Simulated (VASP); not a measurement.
# KPt (P-6m2) in VASP: reference runs

How does KPt come out in PBE? The cell is run as given and disturbed.

All numbers are computed with VASP 6.6.1; they aren't measurements. Logs are shortened: lines on timing, memory, paths and dates and some standing lists are left out, and cuts for length are marked.

### 1 The crystal as given

Symmetry: P-6m2, No. 187, hexagonal system. Conventional cell: a = 3.001 Å, b = 3.001 Å, c = 5.346 Å, α = 90.00°, β = 90.00°, γ = 120.00°. Around Pt (site symmetry -6m2) lie 6 Pt at 3.00 Å and 6 K at 3.19 Å. K (site symmetry -6m2) is surrounded by 6 K at 3.00 Å and 6 Pt at 3.19 Å.

The cell comes from a database or a generator and needn't be the stable form of this composition.

### 2 Single point, PBE

INCAR reads:

```
ALGO = Normal
EDIFF = 1E-7
ENCUT = 520
GGA = PE
ISIF = 2
ISMEAR = -1
LASPH = T
LCHARG = F
LREAL = F
LWAVE = F
NBANDS = 16
NELM = 80
PREC = Accurate
SIGMA = 0.05
```

KPOINTS reads:

```
k-points
0
Gamma
  10 10 5
```

POSCAR reads:

```
KPt
1.0
    3.0008472788      0.0000000000      0.0000000000
   -1.5004236394      2.5988099763      0.0000000000
    0.0000000000      0.0000000000      5.3455780000
Pt K
1 1
Direct
    0.6666666667      0.3333333333      0.0000000000
    0.0000000000      0.0000000000      0.5000000000
```

Potentials or basis: VASP PAW PBE potentials, release 64 (Pt, K_sv).

Launch:

```bash
$ cat potpaw_PBE.64/Pt/POTCAR potpaw_PBE.64/K_sv/POTCAR > POTCAR
$ mpirun -np 1 vasp_std > vasp.out
```

OUTCAR:

```text
EDIFF = 1E-7
   ENCUT = 520
   GGA = PE
   ISIF = 2
   ISMEAR = -1
   LASPH = T
   LREAL = F
   NELM = 80
   PREC = Accurate

 ion  position               nearest neighbor table
   1  0.667  0.333  0.000-   2 3.19   2 3.19   2 3.19   2 3.19   2 3.19   2 3.19
   2  0.000  0.000  0.500-   1 3.19   1 3.19   1 3.19   1 3.19   1 3.19   1 3.19

  LATTYP: Found a hexagonal cell.
 ALAT       =     3.0008472788
 C/A-ratio  =     1.7813562315

  Lattice vectors:

 A1 = (   3.0008472788,   0.0000000000,   0.0000000000)
 A2 = (  -1.5004236394,   2.5988099763,   0.0000000000)
 A3 = (   0.0000000000,   0.0000000000,   5.3455780000)

Analysis of symmetry for initial positions (statically):
=====================================================================
 Subroutine PRICEL returns:
 Original cell was already a primitive cell.

 Routine SETGRP: Setting up the symmetry group for a
 hexagonal supercell.

 Subroutine GETGRP returns: Found 12 space group operations
 (whereof 12 operations were pure point group operations)
 out of a pool of 24 trial point group operations.

The static configuration has the point symmetry D_3h.

Analysis of symmetry for dynamics (positions and initial velocities):
=====================================================================
 Subroutine PRICEL returns:
 Original cell was already a primitive cell.

 Routine SETGRP: Setting up the symmetry group for a
 hexagonal supercell.

 Subroutine GETGRP returns: Found 12 space group operations
 (whereof 12 operations were pure point group operations)
 out of a pool of 24 trial point group operations.

The dynamic configuration has the point symmetry D_3h.

 Subroutine INISYM returns: Found 12 space group operations
 (whereof 12 operations are pure point group operations),
 and found     1 'primitive' translations

----------------------------------------------------------------------------------------

                                     Primitive cell

  volume of cell :      41.6882

  direct lattice vectors                    reciprocal lattice vectors
     3.000847279  0.000000000  0.000000000     0.333239218  0.192395752  0.000000000
    -1.500423639  2.598809976  0.000000000     0.000000000  0.384791504  0.000000000
     0.000000000  0.000000000  5.345578000     0.000000000  0.000000000  0.187070509

[... 81 lines left out ...]
   ENCUT  =  520.0 eV  38.22 Ry    6.18 a.u.   5.58  5.58  9.94*2*pi/ulx,y,z
   NELM   =     80;   NELMIN=  2; NELMDL= -5     # of ELM steps
   EDIFF  = 0.1E-06   stopping-criterion for ELM
   LREAL  =      F    real-space projection
   EDIFFG = 0.1E-05   stopping-criterion for IOM
   NSW    =      0    number of steps for IOM
   IBRION =     -1    ionic relax: 0-MD 1-quasi-New 2-CG
   NFREE  =      0    steps in history (QN), initial steepest desc. (CG)
   ISIF   =      2    stress and relaxation
   ISYM   =      2    0-nonsym 1-usesym 2-fastsym
   POTIM  = 0.5000    time-step for ionic-motion
   TEBEG  =    0.0;   TEEND  =   0.0 temperature during run
   PSTRESS=    0.0 pullay stress
   NELECT =      19.0000    total number of electrons
   NUPDOWN=      -1.0000    fix difference up-down
   EMIN   =  10.00;   EMAX   =-10.00  energy-range for DOS
   EFERMI =   0.00;   METHOD = LEGACY
   ISMEAR =    -1;   SIGMA  =   0.05  broadening in eV -4-tet -1-fermi 0-gaus
   EFERMI_NEDOS =   21; number of points for ismear=-14 and -15
   IALGO  =     38    algorithm
   IMIX   =      4    mixing-type and parameters
     AMIX     =   0.40;   BMIX     =  1.00
     AMIX_MAG =   1.60;   BMIX_MAG =  1.00
  volume/ion in A,a.u.               =      20.84       140.66
  Fermi-wavevector in a.u.,A,eV,Ry     =   1.259858  2.380787 21.595748  1.587243
  Thomas-Fermi vector in A             =   2.393397
   LORBIT       =      0    0 simple, 1 ext, 2 COOP (PROOUT), +10 PAW based schemes
   GGA     = PE    functional components
   LHFCALC =     F    Hartree Fock is set to
   AEXX    =    0.0000 exact exchange contribution
   IVDW    =     0    specifies the selected vdW correction
   LEPSILON=     F    determine dielectric tensor
   LRPA    =     F    only Hartree local field effects (RPA)
 non-spin polarized calculation
  energy-cutoff  :      520.00
  volume of cell :       41.69
 maximum number of plane-waves:      1147
 NGX is ok and might be reduce to    24
   NGX = 11   NGY = 11   NGZ = 19

 number of electron      19.0000002 magnetization

 Free energy of the ion-electron system (eV)
  ---------------------------------------------------
  ext. energy  EPLUGINS =         0.00000000
  ---------------------------------------------------
  free energy    TOTEN  =        -6.58023301 eV

  energy without entropy =       -6.56809367  energy(sigma->0) =       -6.57416334

 E-fermi :   5.4524     XC(G=0): -10.6164

 val. band max:        5.4376850848   @ k =   0.3000   0.1000   0.2000
 cond. band min:       5.4762026734   @ k =   0.3000   0.1000   0.4000
 fundamental gap:      0.0385175886
 Fermi energy:         5.4523595843

 k-point     1 :       0.0000    0.0000    0.0000
  band No.  band energies     occupation
      1     -26.8401      2.00000
      2     -10.0990      2.00000
      3      -9.2091      2.00000
      4      -9.2091      2.00000
      5      -0.9292      2.00000
      6       2.1760      2.00000
[... 433 lines left out ...]
      3      -9.8276      2.00000
      4      -9.6163      2.00000
      5       1.3474      2.00000
      6       2.2465      2.00000
[... 8 lines left out ...]
     15      13.7906      0.00000
     16      14.3160      0.00000

 [... further k-points ...]

------------------------ aborting loop because EDIFF is reached ----------------------------------------

  FORCE on cell =-STRESS in cart. coord.  units (eV):
  Direction    XX          YY          ZZ          XY          YZ          ZX
  --------------------------------------------------------------------------------------
  -------------------------------------------------------------------------------------
  Total        0.0567088      0.0567088      0.2859674      0.0000000      0.0000000      0.0000000
  in kB        2.1794547      2.1794547     10.9904138      0.0000000      0.0000000      0.0000000
  external PRESSURE =       5.1164411 kB  Pullay stress =       0.0000000 kB

 VOLUME and BASIS-vectors are now :
 -----------------------------------------------------------------------------
  energy-cutoff  :      520.00
  volume of cell :       41.69
      direct lattice vectors                 reciprocal lattice vectors
     3.000847279  0.000000000  0.000000000     0.333239218  0.192395752  0.000000000
    -1.500423639  2.598809976  0.000000000     0.000000000  0.384791504  0.000000000
     0.000000000  0.000000000  5.345578000     0.000000000  0.000000000  0.187070509

 POSITION                                       TOTAL-FORCE (eV/Angst)
 -----------------------------------------------------------------------------------
      1.50042      0.86627      0.00000         0.000000      0.000000      0.000000
      0.00000      0.00000      2.67279        -0.000000      0.000000      0.000000
 -----------------------------------------------------------------------------------
    total drift:                               -0.000000      0.000000      0.000000

  FREE ENERGIE OF THE ION-ELECTRON SYSTEM (eV)
  ---------------------------------------------------
  free  energy   TOTEN  =        -6.5802330089 eV

  energy  without entropy=       -6.5680936691  energy(sigma->0) =       -6.57416334
```

stdout:

```text
POSCAR found type information on POSCAR PtK
 POSCAR found :  2 types and       2 ions
 scaLAPACK will be used
 LDA part: xc-table for (Slater+PW92), standard interpolation
 POSCAR, INCAR and KPOINTS ok, starting setup
 FFT: planning ... GRIDC
 FFT: planning ... GRID_SOFT
 FFT: planning ... GRID
 WAVECAR not read
 entering main loop
```

Run time: 12 s. Hardware: 1 thread of Intel Xeon 6975P-C (Granite Rapids), shared host; peak memory 0.17 GiB.

What came out:

| Item | Value |
| --- | --- |
| Free energy | -6.5802 eV |
| Pressure | 0.5 GPa |
| Band gap on the k mesh | none (metal or under the smearing width) |

### 3 Single point, PBE (atoms moved at random, drawn with an rms of 0.05 Å)

INCAR reads:

```
  ALGO = Normal
  EDIFF = 1E-7
  ENCUT = 520
  GGA = PE
  ISIF = 2
  ISMEAR = -1
  LASPH = T
  LCHARG = T
  LELF = T
  LREAL = F
  LVHAR = T
  LWAVE = F
  NBANDS = 16
  NELM = 100
  PREC = Accurate
  SIGMA = 0.05
```

KPOINTS is that of step 2.

POSCAR reads:

```
KPt
1.0
    3.0008472788      0.0000000000      0.0000000000
   -1.5004236394      2.5988099763      0.0000000000
    0.0000000000      0.0000000000      5.3455780000
Pt K
1 1
Direct
    0.6786860000      0.3456530000      0.0056340000
   -0.0249640000     -0.0134470000      0.5038930000
```

Potentials or basis: VASP PAW PBE potentials, release 64 (Pt, K_sv).

Launch:

```bash
$ cat potpaw_PBE.64/Pt/POTCAR potpaw_PBE.64/K_sv/POTCAR > POTCAR
$ mpirun -np 1 vasp_std > vasp.out
```

Wall time 78 s (1 thread of Intel Xeon 6975P-C (Granite Rapids), shared host); peak memory 0.3 GiB.

It converged, with:

* Free energy: -6.5781 eV
* Pressure: 0.5 GPa
* Largest force: 0.053 eV/Å
* Band gap on the k mesh: none (metal or under the smearing width)

Forces on the atoms (eV/Å):
```
Pt  -0.025 -0.028 -0.037
K    0.025  0.028  0.037
```

Stress tensor (GPa, compression positive):
```
-0.11 -0.35  0.01
-0.35  0.51  0.01
 0.01  0.01  1.16
```

Levels at points of the mesh, in eV from the Fermi level:
```tsv
k point	band 6	band 7	band 8	band 9	band 10	band 11	band 12	band 13
(0.00, 0.00, 0.00)	-3.27	-2.32	-2.32	-0.98	-0.96	1.69	2.00	5.71
(0.50, 0.00, 0.00)	-3.29	-2.24	-1.49	0.08	0.60	2.15	2.35	3.64
(0.00, 0.50, 0.00)	-3.17	-2.15	-1.48	0.08	0.48	1.78	2.41	3.58
(0.50, 0.50, 0.00)	-3.20	-2.17	-1.48	0.08	0.50	1.86	2.39	3.59
```

The run has no spin-orbit coupling, so splittings on Pt are missing.
